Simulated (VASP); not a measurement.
# KNaCl2 (R-3m) in VASP: further runs

KNaCl2 is run at these levels: PBEsol; tasks: single point.

All numbers are computed with VASP 6.6.1; they aren't measurements. Logs are shortened: lines on timing, memory, paths and dates and some standing lists are left out, and cuts for length are marked.

### Step 1. The cell of the first run

The structure is trigonal, space group R-3m (No. 166). Conventional cell: a = 4.173 Å, b = 4.173 Å, c = 20.848 Å, α = 90.00°, β = 90.00°, γ = 120.00°. K (site symmetry -3m) has 6 Cl at 3.09 Å within 4.1 Å. Na (site symmetry -3m) has 6 Cl at 2.86 Å within 3.8 Å. Cl (site symmetry 3m) has 3 Na at 2.86 Å and 3 K at 3.09 Å within 3.8 Å.

### Step 2. Single point, PBEsol

INCAR reads:

```
  PREC = Accurate
  ENCUT = 520
  EDIFF = 1E-7
  ISMEAR = 0
  SIGMA = 0.01
  LREAL = F
  LASPH = T
  NELM = 60
  ALGO = Normal
  ISIF = 2
  LWAVE = F
  LCHARG = T
  GGA = PS
  LELF = T
  LVHAR = T
  NBANDS = 23
```

KPOINTS reads:

```
regular mesh
0
Gamma
  6 6 6
```

POSCAR reads:

```
KNaCl2
1.0
    2.0863200000      1.2045400000      6.9494900000
   -2.0863200000      1.2045400000      6.9494900000
    0.0000000000     -2.4090800000      6.9494900000
K Na Cl
1 1 2
Direct
    0.5000000000      0.5000000000      0.5000000000
    0.0000000000      0.0000000000      0.0000000000
    0.7404700000      0.7404700000      0.7404700000
    0.2595300000      0.2595300000      0.2595300000
```

Potentials or basis: VASP PAW PBE potentials, release 64 (K_sv, Na_pv, Cl).

On the command line:

```bash
$ cat potpaw_PBE.64/K_sv/POTCAR potpaw_PBE.64/Na_pv/POTCAR potpaw_PBE.64/Cl/POTCAR > POTCAR
$ mpirun -np 1 vasp_std > vasp.out
```

OUTCAR:

```text
PREC = Accurate
   ENCUT = 520
   EDIFF = 1E-7
   ISMEAR = 0
   LREAL = F
   LASPH = T
   NELM = 60
   ISIF = 2
   GGA = PS

 ion  position               nearest neighbor table
   1  0.500  0.500  0.500-   4 3.09   4 3.09   3 3.09   3 3.09   4 3.09   3 3.09
   2  0.000  0.000  0.000-
   3  0.740  0.740  0.740-   1 3.09   1 3.09   1 3.09
   4  0.260  0.260  0.260-   1 3.09   1 3.09   1 3.09

  LATTYP: Found a trigonal (rhomboedric) cell.
 ALAT       =     7.3552062523
 COS(alpha) =     0.8390824355

  Lattice vectors:

 A1 = (   2.0863200000,   1.2045400000,   6.9494900000)
 A2 = (  -2.0863200000,   1.2045400000,   6.9494900000)
 A3 = (   0.0000000000,  -2.4090800000,   6.9494900000)

Analysis of symmetry for initial positions (statically):
=====================================================================
 Subroutine PRICEL returns:
 Original cell was already a primitive cell.

 Routine SETGRP: Setting up the symmetry group for a
 trigonal (rhombohedral) supercell.

 Subroutine GETGRP returns: Found 12 space group operations
 (whereof 12 operations were pure point group operations)
 out of a pool of 12 trial point group operations.

The static configuration has the point symmetry D_3d.

Analysis of symmetry for dynamics (positions and initial velocities):
=====================================================================
 Subroutine PRICEL returns:
 Original cell was already a primitive cell.

 Routine SETGRP: Setting up the symmetry group for a
 trigonal (rhombohedral) supercell.

 Subroutine GETGRP returns: Found 12 space group operations
 (whereof 12 operations were pure point group operations)
 out of a pool of 12 trial point group operations.

The dynamic configuration has the point symmetry D_3d.

 Subroutine INISYM returns: Found 12 space group operations
 (whereof 12 operations are pure point group operations),
 and found     1 'primitive' translations

----------------------------------------------------------------------------------------

                                     Primitive cell

  volume of cell :     104.7867

  direct lattice vectors                    reciprocal lattice vectors
     2.086320000  1.204540000  6.949490000     0.239656429  0.138365406  0.047965150
[... 80 lines left out ...]
 SYSTEM =  unknown system
   PREC   = accura    normal or accurate (medium, high low for compatibility)
   ISTART =      0    job   : 0-new  1-cont  2-samecut
   ICHARG =      2    charge: 1-file 2-atom 10-const
   ISPIN  =      1    spin polarized calculation?
   LNONCOLLINEAR =      F non collinear calculations
   LSORBIT =      F    spin-orbit coupling
   LASPH  =      T    aspherical Exc in radial PAW
   ENCUT  =  520.0 eV  38.22 Ry    6.18 a.u.  13.68 13.68 13.68*2*pi/ulx,y,z
   NELM   =     60;   NELMIN=  2; NELMDL= -5     # of ELM steps
   EDIFF  = 0.1E-06   stopping-criterion for ELM
   LREAL  =      F    real-space projection
   EDIFFG = 0.1E-05   stopping-criterion for IOM
   NSW    =      0    number of steps for IOM
   IBRION =     -1    ionic relax: 0-MD 1-quasi-New 2-CG
   NFREE  =      0    steps in history (QN), initial steepest desc. (CG)
   ISIF   =      2    stress and relaxation
   ISYM   =      2    0-nonsym 1-usesym 2-fastsym
   POTIM  = 0.5000    time-step for ionic-motion
   TEBEG  =    0.0;   TEEND  =   0.0 temperature during run
   PSTRESS=    0.0 pullay stress
   NELECT =      30.0000    total number of electrons
   NUPDOWN=      -1.0000    fix difference up-down
   EMIN   =  10.00;   EMAX   =-10.00  energy-range for DOS
   EFERMI =   0.00;   METHOD = LEGACY
   ISMEAR =     0;   SIGMA  =   0.01  broadening in eV -4-tet -1-fermi 0-gaus
   EFERMI_NEDOS =   21; number of points for ismear=-14 and -15
   IALGO  =     38    algorithm
   IMIX   =      4    mixing-type and parameters
     AMIX     =   0.40;   BMIX     =  1.00
     AMIX_MAG =   1.60;   BMIX_MAG =  1.00
  volume/ion in A,a.u.               =      26.20       176.78
  Fermi-wavevector in a.u.,A,eV,Ry     =   1.078979  2.038975 15.839855  1.164196
  Thomas-Fermi vector in A             =   2.214932
   LORBIT       =      0    0 simple, 1 ext, 2 COOP (PROOUT), +10 PAW based schemes
   GGA     = PS    functional components
   LHFCALC =     F    Hartree Fock is set to
   AEXX    =    0.0000 exact exchange contribution
   IVDW    =     0    specifies the selected vdW correction
   LEPSILON=     F    determine dielectric tensor
   LRPA    =     F    only Hartree local field effects (RPA)
 non-spin polarized calculation
 Gauss-broadening in eV      SIGMA  =   0.01
  energy-cutoff  :      520.00
  volume of cell :      104.79
 maximum number of plane-waves:      2845
   NGX = 27   NGY = 27   NGZ = 27

 number of electron      29.9999997 magnetization

 Free energy of the ion-electron system (eV)
  ---------------------------------------------------
  ext. energy  EPLUGINS =         0.00000000
  ---------------------------------------------------
  free energy    TOTEN  =       -13.95584796 eV

  energy without entropy =      -13.95584796  energy(sigma->0) =      -13.95584796

 E-fermi :  -1.1573     XC(G=0):  -8.0905

 val. band max:       -1.2898718845   @ k =   0.0000   0.0000   0.0000
 cond. band min:       3.6578340071   @ k =   0.0000   0.0000   0.0000
 fundamental gap:      4.9477058916
 Fermi energy:        -1.1573165246

 k-point     1 :       0.0000    0.0000    0.0000
  band No.  band energies     occupation
      1     -28.4030      2.00000
      2     -21.9540      2.00000
      3     -21.9273      2.00000
      4     -21.9272      2.00000
      5     -13.6737      2.00000
      6     -13.6492      2.00000
[... 613 lines left out ...]
     22       9.3012      0.00000
     23       9.6968      0.00000

 [... further k-points ...]
[... 5 lines left out ...]
  --------------------------------------------------------------------------------------
  -------------------------------------------------------------------------------------
  Total       -0.0791364     -0.0791367     -0.1929189     -0.0000000      0.0000000      0.0000000
  in kB       -1.2099865     -1.2099917     -2.9497085     -0.0000000      0.0000000      0.0000000
  external PRESSURE =      -1.7898956 kB  Pullay stress =       0.0000000 kB

 VOLUME and BASIS-vectors are now :
 -----------------------------------------------------------------------------
  energy-cutoff  :      520.00
  volume of cell :      104.79
      direct lattice vectors                 reciprocal lattice vectors
     2.086320000  1.204540000  6.949490000     0.239656429  0.138365406  0.047965150
    -2.086320000  1.204540000  6.949490000    -0.239656429  0.138365406  0.047965150
     0.000000000 -2.409080000  6.949490000     0.000000000 -0.276730813  0.047965150

 POSITION                                       TOTAL-FORCE (eV/Angst)
 -----------------------------------------------------------------------------------
      0.00000      0.00000     10.42423         0.000000      0.000000      0.000000
      0.00000      0.00000      0.00000         0.000000     -0.000000      0.000000
      0.00000      0.00000     15.43767         0.000000     -0.000000      0.050620
      0.00000      0.00000      5.41080         0.000000      0.000000     -0.050620
 -----------------------------------------------------------------------------------
    total drift:                                0.000000      0.000000     -0.000000

  FREE ENERGIE OF THE ION-ELECTRON SYSTEM (eV)
  ---------------------------------------------------
  free  energy   TOTEN  =       -13.9558479620 eV

  energy  without entropy=      -13.9558479620  energy(sigma->0) =      -13.95584796
```

stdout:

```text
POSCAR found type information on POSCAR K NaCl
 POSCAR found :  3 types and       4 ions
 scaLAPACK will be used
 -----------------------------------------------------------------------------
|                                                                             |
|                                                                             |
|     You enforced a specific xc type in the INCAR file but a different       |
|     I HOPE YOU KNOW WHAT YOU ARE DOING!                                     |
|                                                                             |
 -----------------------------------------------------------------------------

 LDA part: xc-table for (Slater+PW92), standard interpolation
 POSCAR, INCAR and KPOINTS ok, starting setup
 FFT: planning ... GRIDC
 FFT: planning ... GRID_SOFT
 FFT: planning ... GRID
 WAVECAR not read
 entering main loop
```

Run time: 4.6 min. Hardware: 1 thread of Intel Xeon Platinum 8488C (Sapphire Rapids), shared host; peak memory 0.42 GiB.

What came out:

* Free energy: -13.9558 eV
* Pressure: -0.2 GPa
* Largest force: 0.051 eV/Å
* Band gap on the k mesh: 4.95 eV, direct

Forces in eV/Å, atoms in the order of the input:
```
K    0.000  0.000  0.000
Na   0.000  0.000  0.000
Cl   0.000  0.000  0.051
Cl   0.000  0.000 -0.051
```

Stress tensor (GPa, compression positive):
```
-0.12  0.00  0.00
 0.00 -0.12  0.00
 0.00  0.00 -0.29
```

Caveat: the PAW data sets were made with another functional, which shifts forces and pressure a little.

(Continued in part 2 of 2.)
